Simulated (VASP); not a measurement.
# AgIr with SCAN + D3: from relaxation to properties, part 2 of 4

Wanted: the relaxed cell of AgIr and its properties. The cell is invented: it takes the structure of a Materials Project entry for AgPt (space group 166 there), with some of its atoms replaced by other elements, volume scaled by an estimate. It may not be a known or stable phase.

VASP 6.6.1, plane waves and PAW; the level of theory is named at each step.

So far. Step 2 (Full relaxation (SCAN + D3)): It ends with forces that vanish by symmetry and a pressure of 0.03 GPa. The relaxed cell has a = 2.693, c = 14.297 Å (conventional setting).

**3. Second relaxation**

Level of this step: SCAN with D3; plane waves and PAW (Ir, Ag); invented cell (VASP).

A relaxation keeps the plane waves of the cell it began with, so it is repeated from the new cell, on a basis made for it. The mesh changes with the cell too.

Input file INCAR:

```
SYSTEM = AgIr
PREC = Accurate
ENCUT = 400
EDIFF = 1E-06
NELM = 100
ISMEAR = 1
SIGMA = 0.2
LREAL = .FALSE.
ALGO = Normal
METAGGA = SCAN
IVDW = 11
LASPH = .TRUE.
LORBIT = 11
LWAVE = .FALSE.
LCHARG = .FALSE.
IBRION = 2
NSW = 60
ISIF = 3
EDIFFG = -0.01
```

Input file POSCAR:

```
AgIr
1.0
    1.3466346820      0.7774797085      4.7655526958
   -1.3466346820      0.7774797085      4.7655526958
    0.0000000000     -1.5549604146      4.7655526990
Ir Ag
1 1
Direct
    0.5000000000      0.5000000000      0.5000000000
    0.0000000000      0.0000000000      0.0000000000
```

Input file KPOINTS:

```
Automatic mesh
0
Gamma
10 10 10
0 0 0
```

Potentials, in the order of the species: Ir and Ag (PBE family, release 64).

Launch:

```console
mpirun -np 1 vasp_std
```

The program printed:

```text
[banner, memory and clock lines left out]
running    1 mpi-ranks, on    1 nodes
 distrk:  each k-point on    1 cores,    1 groups
 distr:  one band on    1 cores,    1 groups

 POSCAR found type information on POSCAR IrAg
 POSCAR found :  2 types and       2 ions
 [... a notice as in an earlier step ...]

 LDA part: xc-table for (None), standard interpolation
 POSCAR, INCAR and KPOINTS ok, starting setup
 FFT: planning ... GRIDC
 FFT: planning ... GRID_SOFT
 FFT: planning ... GRID
 WAVECAR not read
 entering main loop
       N       E                     dE             d eps       ncg     rms          rms(c)
DAV:   1     0.310937277013E+02    0.31094E+02   -0.87926E+03  3336   0.117E+03
DAV:   2    -0.103204831308E+03   -0.13430E+03   -0.12694E+03  3260   0.323E+02
DAV:   3    -0.106089472619E+03   -0.28846E+01   -0.28372E+01  4282   0.531E+01
DAV:   4    -0.106111787038E+03   -0.22314E-01   -0.22310E-01  3524   0.446E+00
DAV:   5    -0.106112264618E+03   -0.47758E-03   -0.47757E-03  4316   0.670E-01    0.152E+01
DAV:   6    -0.103110700934E+03    0.30016E+01   -0.22686E+01  3980   0.962E+01    0.159E+01
DAV:   7    -0.101911886137E+03    0.11988E+01   -0.24931E+00  3878   0.262E+01    0.769E+00
DAV:   8    -0.101783815628E+03    0.12807E+00   -0.94018E-01  4376   0.157E+01    0.231E+00
DAV:   9    -0.101793838060E+03   -0.10022E-01   -0.14454E-01  3422   0.322E+00    0.655E-01
DAV:  10    -0.101783276610E+03    0.10561E-01   -0.32329E-02  4256   0.361E+00    0.259E-01
DAV:  11    -0.101782703078E+03    0.57353E-03   -0.43661E-03  3836   0.688E-01    0.169E-01
DAV:  12    -0.101782655253E+03    0.47825E-04   -0.45373E-04  4056   0.241E-01    0.583E-02
DAV:  13    -0.101782626078E+03    0.29175E-04   -0.98703E-05  4212   0.152E-01    0.253E-02
DAV:  14    -0.101782604390E+03    0.21687E-04   -0.20522E-05  4018   0.788E-02    0.895E-03
DAV:  15    -0.101782606799E+03   -0.24081E-05   -0.18895E-06  2542   0.256E-02    0.242E-03
DAV:  16    -0.101782606330E+03    0.46826E-06   -0.80150E-07  1888   0.136E-02
   1 F= -.10217491E+03 E0= -.10217316E+03  d E =-.102175E+03
 curvature:   0.00 expect dE= 0.000E+00 dE for cont linesearch  0.000E+00
 trial: gam= 0.00000 g(F)=  0.375E-62 g(S)=  0.363E-02 ort = 0.000E+00 (trialstep = 0.100E+01)
 search vector abs. value=  0.363E-02
 bond charge predicted
       N       E                     dE             d eps       ncg     rms          rms(c)
DAV:   1    -0.101796258965E+03   -0.13652E-01   -0.62455E-01  3500   0.709E+00    0.632E-01
DAV:   2    -0.101786472961E+03    0.97860E-02   -0.13051E-02  4130   0.124E+00    0.284E-01
DAV:   3    -0.101784424477E+03    0.20485E-02   -0.51498E-03  3678   0.794E-01    0.140E-01
DAV:   4    -0.101784415796E+03    0.86811E-05   -0.55544E-04  3770   0.403E-01    0.811E-02
DAV:   5    -0.101784421907E+03   -0.61119E-05   -0.43580E-04  4234   0.203E-01    0.465E-02
DAV:   6    -0.101784388319E+03    0.33589E-04   -0.97237E-05  3842   0.848E-02    0.258E-02
DAV:   7    -0.101784435801E+03   -0.47482E-04   -0.13245E-05  3680   0.378E-02    0.122E-02
DAV:   8    -0.101784441827E+03   -0.60255E-05   -0.37998E-06  2848   0.197E-02    0.345E-03
DAV:   9    -0.101784444386E+03   -0.25592E-05   -0.10259E-06  1818   0.901E-03    0.142E-03
DAV:  10    -0.101784443936E+03    0.45013E-06   -0.10106E-07  1816   0.396E-03
   2 F= -.10217709E+03 E0= -.10217481E+03  d E =-.217429E-02
[...]
3 F= -.10217710E+03 E0= -.10217480E+03  d E =-.218726E-02
[...]
4 F= -.10217702E+03 E0= -.10217466E+03  d E =0.760280E-04
[...]
5 F= -.10217733E+03 E0= -.10217500E+03  d E =-.234263E-03
 curvature:  -0.17 expect dE=-0.572E-04 dE for cont linesearch -0.459E-04
 ZBRENT: interpolating
 opt :   0.3253  next Energy=  -102.177384 (dE=-0.285E-03)
 bond charge predicted
       N       E                     dE             d eps       ncg     rms          rms(c)
DAV:   1    -0.101784434118E+03   -0.11171E-02   -0.10765E-02  3326   0.138E+00    0.155E-01
DAV:   2    -0.101783772633E+03    0.66148E-03   -0.13136E-03  3494   0.508E-01    0.562E-02
DAV:   3    -0.101783788602E+03   -0.15969E-04   -0.50126E-05  4112   0.737E-02    0.338E-02
DAV:   4    -0.101783822685E+03   -0.34083E-04   -0.43482E-06  3602   0.277E-02    0.129E-02
DAV:   5    -0.101783843912E+03   -0.21227E-04   -0.12925E-06  2652   0.133E-02    0.242E-03
DAV:   6    -0.101783843153E+03    0.75892E-06   -0.12986E-07  1828   0.605E-03
   6 F= -.10217732E+03 E0= -.10217500E+03  d E =-.217961E-03
 curvature:  -0.19 expect dE=-0.181E-06 dE for cont linesearch -0.589E-08
 trial: gam= 0.01965 g(F)=  0.507E-61 g(S)=  0.968E-06 ort =-0.508E-05 (trialstep = 0.872E+00)
 search vector abs. value=  0.108E-05
 reached required accuracy - stopping structural energy minimisation
```

The job ended after 18 min (1 MPI rank of Intel Xeon Platinum 8375C at 2.90GHz (Ice Lake), shared host; peak memory 0.26 GiB).

Parts of OUTCAR (step 3):

```text
  LATTYP: Found a trigonal (rhomboedric) cell.
 ALAT       =     5.0128227737
 COS(alpha) =     0.8556672165

The static configuration has the point symmetry D_3d.

 Found    116 irreducible k-points:

   k-points           NKPTS =    116   k-points in BZ     NKDIM =    116   number of bands    NBANDS=     14

   dimension x,y,z NGX =    36 NGY =   36 NGZ =   36
   dimension x,y,z NGXF=    72 NGYF=   72 NGZF=   72

   ENCUT  =  400.0 eV  29.40 Ry    5.42 a.u.   8.17  8.17  8.17*2*pi/ulx,y,z

   NELECT =      20.0000    total number of electrons

 Edisp (eV)   -0.39402

 E-fermi :   9.1501

 k-point     1 :       0.0000    0.0000    0.0000
  band No.  band energies     occupation
    ...
      6       5.2163      2.00000
      7       5.2163      2.00000
      8       6.8097      2.00000
      9       6.8097      2.00000
     10       8.3454      2.00000
     11       9.6474     -0.00246
     12       9.6474     -0.00246
     13      14.4985      0.00000
     14      25.2030      0.00000

 k-point     2 :       0.1000    0.0000    0.0000
  band No.  band energies     occupation
    ...
      6       4.9054      2.00000
      7       5.2503      2.00000
      8       6.4688      2.00000
      9       7.0832      2.00000
     10       7.5135      2.00000
     11       9.5245     -0.02364
     12      10.8586     -0.00000
     13      14.5497      0.00000
     14      25.9025      0.00000

 Edisp (eV)   -0.39347

  Total       0.00416     0.00416    -0.00233     0.00000     0.00000    -0.00000
  in kB       0.22346     0.22346    -0.12524     0.00000     0.00000    -0.00000
  external pressure =        0.11 kB  Pullay stress =        0.00 kB

  energy-cutoff  :      400.00
  volume of cell :       29.86
      direct lattice vectors                 reciprocal lattice vectors
     1.351163076  0.780094181  4.721236296     0.370051557  0.213649326  0.070602991
    -1.351163076  0.780094181  4.721236296    -0.370051557  0.213649326  0.070602991
     0.000000000 -1.560189354  4.721236298     0.000000000 -0.427298652  0.070602946

 POSITION                                       TOTAL-FORCE (eV/Angst)
 -----------------------------------------------------------------------------------
      0.00000     -0.00000      7.08185         0.000000      0.000000      0.000000
     -0.00000      0.00000      0.00000        -0.000000     -0.000000     -0.000000
 -----------------------------------------------------------------------------------
    total drift:                                0.000000      0.000000     -0.000000

  FREE ENERGIE OF THE ION-ELECTRON SYSTEM (eV)
  ---------------------------------------------------
  free  energy   TOTEN  =      -102.1773167649 eV

  energy  without entropy=     -102.1703693519  energy(sigma->0) =     -102.17500096

 total charge
# of ion       s       p       d       tot
------------------------------------------
    1        0.646   0.558   6.938   8.142
    2        0.456   0.425   9.179  10.061
--------------------------------------------------
tot          1.103   0.983  16.117  18.203

[... 2 parts as in an earlier step ...]

[... 7 further parts left out ...]
```

CONTCAR:

```
AgIr
   1.00000000000000
     1.3511630755295876    0.7800941811324116    4.7212362963125454
    -1.3511630755295876    0.7800941811324116    4.7212362963125454
     0.0000000000000000   -1.5601893540154899    4.7212362979796749
  Ir              Ag
     1     1
Direct
     0.5000000000000000    0.5000000000000000    0.5000000000000000
     0.0000000000000000    0.0000000000000000    0.0000000000000000
```

Step by step:

```tsv
step	energy less that of the first step (eV)	largest force (eV/Å)	pressure (GPa)	volume (Å³)
1	0.0000	0.0000	-0.02	29.94
2	-0.0022	0.0000	-0.49	29.93
3	-0.0022	0.0000	-0.52	29.93
4	-0.0021	0.0000	1.15	29.71
5	-0.0024	0.0000	0.37	29.81
6	-0.0024	0.0000	0.01	29.86
```

```tsv
conventional cell, symmetrised	before	after	change
a (Å)	2.693	2.702	+0.3 %
b (Å)	2.693	2.702	+0.3 %
c (Å)	14.297	14.164	-0.9 %
volume (Å³/atom)	14.97	14.93	-0.3 %
```

Final coordinates:

```xyz
2
Lattice="1.3512 0.7801 4.7212 -1.3512 0.7801 4.7212 0.0000 -1.5602 4.7212" Properties=species:S:1:pos:R:3 pbc="T T T"
Ir    0.0000    0.0000    7.0819
Ag    0.0000    0.0000    0.0000
```

Numbers from this step:

| Property | Result |
| --- | --- |
| irreducible k-points | 116 |
| free energy (TOTEN) | -102.1773 eV |
| energy at zero smearing | -102.1750 eV |
| Fermi energy | 9.150 eV |
| pressure | 0.01072 GPa |
| SCF cycles over all ionic steps | 52 |

It ends with forces that vanish by symmetry and a pressure of 0.01 GPa.

**4. Single point with fields (SCAN + D3)**

The relaxed cell gets a fresh self-consistent run, on a basis set for its own volume, to fix the density and to check the remaining stress.

Changes to INCAR since step 3:

```diff
@@ -14,6 +14,5 @@
 LWAVE = .FALSE.
-LCHARG = .FALSE.
-IBRION = 2
-NSW = 60
-ISIF = 3
-EDIFFG = -0.01
+LCHARG = .TRUE.
+ISIF = 2
+LELF = .TRUE.
+LVHAR = .TRUE.
```

Input file POSCAR:

```
AgIr
1.0
    1.3511630755      0.7800941811      4.7212362963
   -1.3511630755      0.7800941811      4.7212362963
    0.0000000000     -1.5601893540      4.7212362980
Ir Ag
1 1
Direct
    0.5000000000      0.5000000000      0.5000000000
    0.0000000000      0.0000000000      0.0000000000
```

KPOINTS is that of step 3.

Launch:

```console
mpirun -np 1 vasp_std
```

The program printed:

```text
[... set-up lines as in an earlier step ...]
 entering main loop
       N       E                     dE             d eps       ncg     rms          rms(c)
DAV:   1     0.307763167077E+02    0.30776E+02   -0.88801E+03  3352   0.118E+03
DAV:   2    -0.103301465573E+03   -0.13408E+03   -0.12636E+03  3290   0.323E+02
DAV:   3    -0.106112707158E+03   -0.28112E+01   -0.27551E+01  4184   0.523E+01
DAV:   4    -0.106135315503E+03   -0.22608E-01   -0.22567E-01  3624   0.452E+00
DAV:   5    -0.106135786949E+03   -0.47145E-03   -0.47144E-03  4310   0.655E-01    0.153E+01
DAV:   6    -0.103097343038E+03    0.30384E+01   -0.22290E+01  3980   0.962E+01    0.160E+01
DAV:   7    -0.101910150036E+03    0.11872E+01   -0.24813E+00  3908   0.263E+01    0.768E+00
DAV:   8    -0.101785232567E+03    0.12492E+00   -0.92207E-01  4398   0.156E+01    0.227E+00
DAV:   9    -0.101794044614E+03   -0.88120E-02   -0.14096E-01  3422   0.326E+00    0.630E-01
DAV:  10    -0.101783910501E+03    0.10134E-01   -0.30501E-02  4286   0.348E+00    0.267E-01
DAV:  11    -0.101783444837E+03    0.46566E-03   -0.39295E-03  3770   0.636E-01    0.168E-01
DAV:  12    -0.101783407984E+03    0.36853E-04   -0.47571E-04  4050   0.216E-01    0.604E-02
DAV:  13    -0.101783380622E+03    0.27362E-04   -0.58615E-05  4316   0.108E-01    0.294E-02
DAV:  14    -0.101783351504E+03    0.29118E-04   -0.22212E-05  3998   0.817E-02    0.922E-03
DAV:  15    -0.101783354723E+03   -0.32184E-05   -0.23175E-06  2736   0.298E-02    0.247E-03
DAV:  16    -0.101783354956E+03   -0.23318E-06   -0.89160E-07  1912   0.146E-02
   1 F= -.10217683E+03 E0= -.10217452E+03  d E =-.693478E-02
```

Elapsed: 2.9 min, on 1 MPI rank; peak memory 0.22 GiB.

Parts of OUTCAR (step 4):

```text
  LATTYP: Found a trigonal (rhomboedric) cell.
 ALAT       =     4.9723496210
 COS(alpha) =     0.8523197838

The static configuration has the point symmetry D_3d.

 Found    116 irreducible k-points:

   ENCUT  =  400.0 eV  29.40 Ry    5.42 a.u.   8.11  8.11  8.11*2*pi/ulx,y,z

   NELECT =      20.0000    total number of electrons

 E-fermi :   9.1501

 k-point     1 :       0.0000    0.0000    0.0000
  band No.  band energies     occupation
    ...
      6       5.2139      2.00000
      7       5.2139      2.00000
      8       6.8091      2.00000
      9       6.8091      2.00000
     10       8.3448      2.00000
     11       9.6473     -0.00246
     12       9.6473     -0.00246
     13      14.4995      0.00000
     14      25.2021      0.00000

 k-point     2 :       0.1000    0.0000    0.0000
  band No.  band energies     occupation
    ...
      6       4.9032      2.00000
      7       5.2478      2.00000
      8       6.4683      2.00000
      9       7.0828      2.00000
     10       7.5131      2.00000
     11       9.5245     -0.02363
     12      10.8583     -0.00000
     13      14.5506      0.00000
     14      25.9017      0.00000

 Edisp (eV)   -0.39347

  Total       0.01151     0.01151     0.03606     0.00000    -0.00000     0.00000
  in kB       0.61781     0.61781     1.93507     0.00000    -0.00000     0.00000
  external pressure =        1.06 kB  Pullay stress =        0.00 kB

  energy-cutoff  :      400.00
  volume of cell :       29.86
      direct lattice vectors                 reciprocal lattice vectors
     1.351163075  0.780094181  4.721236296     0.370051557  0.213649326  0.070602991
    -1.351163075  0.780094181  4.721236296    -0.370051557  0.213649326  0.070602991
     0.000000000 -1.560189354  4.721236298     0.000000000 -0.427298652  0.070602946

 POSITION                                       TOTAL-FORCE (eV/Angst)
 -----------------------------------------------------------------------------------
      0.00000     -0.00000      7.08185         0.000000      0.000000     -0.000000
      0.00000      0.00000      0.00000        -0.000000     -0.000000      0.000000
 -----------------------------------------------------------------------------------
    total drift:                               -0.000000     -0.000000     -0.000000

  FREE ENERGIE OF THE ION-ELECTRON SYSTEM (eV)
  ---------------------------------------------------
  free  energy   TOTEN  =      -102.1768285679 eV

  energy  without entropy=     -102.1698937891  energy(sigma->0) =     -102.17451698

[... 5 parts as in an earlier step ...]

[... 6 further parts left out ...]
```

Numbers from this step:

```yaml
scf_cycles: 16
free_energy_toten: -102.1768 eV
energy_at_zero_smearing: -102.1745 eV
pressure: 0.1057 GPa
```

Valence electrons inside each PAW sphere by angular momentum. Sphere charges, by row:

```tsv
atom	s (e)	p (e)	d (e)	tot (e)
Ir1	0.646	0.558	6.938	8.142
Ag2	0.456	0.425	9.179	10.06
```

Valence density in the ac plane of the conventional cell at fractional y = 0.333, with atoms of Ir and Ag within 0.2 Å of it. It is the smooth field of the valence electrons, not physical close to the nuclei.

Values in e/Å³, 24 rows by 16 columns, each cell a mean:
```
0.6 0.8 1.0 1.0 0.9 0.7 0.5 0.4 0.3 0.2 0.2 0.2 0.2 0.3 0.3 0.5
0.3 0.3 0.3 0.3 0.3 0.3 0.3 0.3 0.3 0.3 0.3 0.3 0.3 0.3 0.3 0.3
0.4 0.3 0.3 0.3 0.3 0.4 0.5 0.7 0.9 1.0 1.1 1.1 1.1 0.9 0.7 0.5
0.8 0.5 0.4 0.4 0.5 0.7 1.0 1.3 1.7 2.0 2.3 2.3 2.1 1.8 1.4 1.1
0.7 0.5 0.4 0.4 0.4 0.6 0.9 1.2 1.5 1.8 2.0 2.0 1.9 1.6 1.3 1.0
0.3 0.3 0.2 0.2 0.3 0.3 0.4 0.5 0.6 0.7 0.8 0.8 0.7 0.6 0.5 0.4
0.3 0.4 0.4 0.4 0.4 0.3 0.3 0.3 0.2 0.2 0.2 0.2 0.2 0.2 0.3 0.3
0.7 1.0 1.2 1.2 1.1 0.9 0.6 0.4 0.3 0.2 0.2 0.2 0.2 0.3 0.4 0.5
0.6 0.8 1.0 1.0 0.9 0.7 0.5 0.4 0.3 0.2 0.2 0.2 0.2 0.2 0.3 0.4
0.3 0.3 0.3 0.3 0.3 0.3 0.2 0.2 0.2 0.1 0.1 0.1 0.1 0.2 0.2 0.2
0.4 0.5 0.5 0.5 0.5 0.4 0.4 0.3 0.2 0.2 0.2 0.2 0.2 0.2 0.3 0.3
0.8 0.9 1.0 1.0 0.9 0.8 0.7 0.5 0.4 0.4 0.3 0.3 0.3 0.4 0.5 0.6
0.7 0.8 0.9 0.9 0.8 0.7 0.6 0.5 0.4 0.3 0.3 0.3 0.3 0.4 0.5 0.6
0.3 0.3 0.4 0.4 0.3 0.3 0.3 0.3 0.3 0.3 0.3 0.3 0.3 0.3 0.3 0.3
0.3 0.2 0.2 0.2 0.2 0.3 0.4 0.6 1.0 1.3 1.5 1.6 1.4 1.1 0.7 0.5
0.7 0.4 0.3 0.3 0.3 0.6 1.2 2.2 3.6 5.0 6.0 6.2 5.4 4.0 2.6 1.5
0.6 0.4 0.3 0.2 0.3 0.5 0.9 1.8 2.8 3.9 4.7 4.8 4.2 3.2 2.1 1.2
0.3 0.2 0.2 0.2 0.2 0.3 0.3 0.4 0.6 0.7 0.8 0.8 0.8 0.6 0.4 0.3
0.4 0.4 0.5 0.5 0.5 0.4 0.4 0.3 0.3 0.3 0.3 0.3 0.3 0.3 0.3 0.3
0.8 0.9 1.0 1.0 1.0 0.8 0.7 0.5 0.4 0.4 0.3 0.3 0.3 0.4 0.5 0.6
0.7 0.8 0.9 0.9 0.8 0.7 0.6 0.5 0.4 0.3 0.3 0.3 0.3 0.4 0.4 0.6
0.3 0.4 0.4 0.4 0.4 0.3 0.3 0.2 0.2 0.2 0.2 0.2 0.2 0.2 0.2 0.3
0.3 0.4 0.4 0.4 0.4 0.3 0.3 0.2 0.2 0.2 0.1 0.1 0.1 0.2 0.2 0.3
0.8 1.0 1.2 1.2 1.1 0.8 0.6 0.4 0.3 0.2 0.2 0.2 0.2 0.3 0.4 0.5
```
Columns run along a (2.7 Å), rows up along c (14.2 Å), edges of the conventional cell, whose origin can differ from the input's. Atoms in or near the plane, at fractional coordinates: Ir at (0.67, 0.83), Ag at (0.67, 0.33).

ELF in the ac plane of the conventional cell at fractional y = 0.333, with atoms of Ir and Ag within 0.2 Å of it. It is the smooth field of the valence electrons, not physical close to the nuclei.

Values, 24 rows by 16 columns, each cell a mean:
```
0.25 0.25 0.25 0.25 0.26 0.26 0.24 0.21 0.19 0.19 0.20 0.20 0.20 0.19 0.21 0.23
0.21 0.20 0.20 0.20 0.20 0.21 0.22 0.25 0.27 0.30 0.31 0.31 0.30 0.28 0.26 0.23
0.31 0.30 0.30 0.30 0.30 0.31 0.32 0.32 0.29 0.26 0.24 0.24 0.25 0.28 0.31 0.32
0.34 0.38 0.40 0.40 0.39 0.36 0.27 0.15 0.06 0.03 0.04 0.04 0.03 0.05 0.11 0.23
0.34 0.36 0.38 0.38 0.37 0.35 0.29 0.20 0.12 0.07 0.05 0.05 0.06 0.10 0.17 0.27
0.28 0.26 0.26 0.26 0.26 0.28 0.30 0.32 0.33 0.32 0.31 0.30 0.31 0.32 0.33 0.31
0.21 0.21 0.21 0.21 0.21 0.21 0.21 0.22 0.24 0.26 0.27 0.27 0.26 0.24 0.22 0.21
0.27 0.27 0.25 0.25 0.26 0.26 0.25 0.22 0.19 0.18 0.19 0.19 0.18 0.18 0.21 0.25
0.26 0.26 0.25 0.25 0.25 0.25 0.24 0.21 0.17 0.16 0.15 0.15 0.15 0.16 0.19 0.23
0.21 0.23 0.23 0.23 0.23 0.22 0.20 0.19 0.17 0.15 0.14 0.14 0.15 0.16 0.18 0.20
0.31 0.32 0.31 0.31 0.32 0.31 0.30 0.29 0.27 0.25 0.24 0.24 0.25 0.26 0.28 0.30
0.33 0.28 0.25 0.25 0.27 0.32 0.36 0.37 0.35 0.35 0.36 0.36 0.35 0.35 0.36 0.36
0.33 0.31 0.29 0.29 0.30 0.33 0.35 0.35 0.34 0.34 0.35 0.35 0.34 0.34 0.35 0.35
0.29 0.29 0.30 0.30 0.30 0.29 0.28 0.26 0.25 0.24 0.23 0.23 0.24 0.24 0.26 0.27
0.21 0.20 0.20 0.20 0.19 0.20 0.22 0.22 0.21 0.19 0.17 0.17 0.18 0.21 0.22 0.23
0.27 0.22 0.17 0.16 0.20 0.26 0.25 0.16 0.07 0.02 0.01 0.01 0.02 0.05 0.13 0.23
0.26 0.21 0.17 0.17 0.19 0.24 0.26 0.19 0.11 0.06 0.04 0.04 0.05 0.09 0.16 0.24
0.21 0.21 0.22 0.22 0.22 0.21 0.21 0.22 0.21 0.21 0.19 0.20 0.20 0.21 0.22 0.21
0.31 0.32 0.31 0.31 0.31 0.31 0.31 0.29 0.28 0.27 0.27 0.27 0.27 0.28 0.29 0.30
0.34 0.30 0.27 0.26 0.28 0.32 0.35 0.36 0.36 0.36 0.37 0.37 0.36 0.35 0.36 0.36
0.34 0.31 0.28 0.27 0.29 0.32 0.35 0.35 0.34 0.33 0.33 0.34 0.33 0.33 0.35 0.35
0.28 0.29 0.30 0.30 0.30 0.29 0.28 0.26 0.24 0.22 0.21 0.20 0.21 0.23 0.25 0.27
0.21 0.22 0.23 0.23 0.22 0.22 0.20 0.18 0.16 0.15 0.14 0.14 0.14 0.15 0.17 0.19
0.26 0.26 0.24 0.24 0.26 0.27 0.26 0.22 0.18 0.16 0.16 0.16 0.16 0.17 0.21 0.25
```
Columns run along a (2.7 Å), rows up along c (14.2 Å), edges of the conventional cell, whose origin can differ from the input's. Atoms in or near the plane, at fractional coordinates: Ir at (0.67, 0.83), Ag at (0.67, 0.33).

Electrostatic potential energy in the ac plane of the conventional cell at fractional y = 0.333, with atoms of Ir and Ag within 0.2 Å of it. With pseudopotentials it is smooth inside the atoms' cores, unlike the true potential.

Ten even steps from '0' (-54 eV) to '9' (3 eV), each cell a mean:
```
7655678999999998
9999999999999999
9999998765555678
7899875320000135
7899886431111245
9999999877777788
9888899999999999
6544567899999998
7655668899999998
9999999999999999
8888889999999999
6655667899999987
7666678899999988
9999999999999999
9999998765444578
6899974200000013
7999985310000125
9999999877667789
9888889999999999
7655667899999987
7666678899999988
9999999999999999
9888899999999999
6544567899999987
```
Columns run along a (2.7 Å; values clipped at the 3rd and 97th percentile), rows up along c (14.2 Å), edges of the conventional cell, whose origin can differ from the input's. Atoms in or near the plane, at fractional coordinates: Ir at (0.67, 0.83), Ag at (0.67, 0.33).

In this run the pressure is 0.11 GPa, small enough to go on.

(Part 2 of 4 ends here.)

[Lines on the potential files, build, host, timing and source positions are cut from VASP's logs without a mark.]

[Logs are printed without paths, hosts, clocks, repeated set-up lines and the standing remarks that a program may print on its own settings, such as how far it seeks lower states.]

[Hosts, paths, dates, database ids (printed as entryN), source tags and the programs' standing remarks are cut or masked in the printed files.]

[A measured line is paired with the nearest computed mode of its activity, which favours agreement.]

[In band tables of VASP the shares of atoms and orbitals are scaled to a sum of 1 inside the atoms' spheres.]
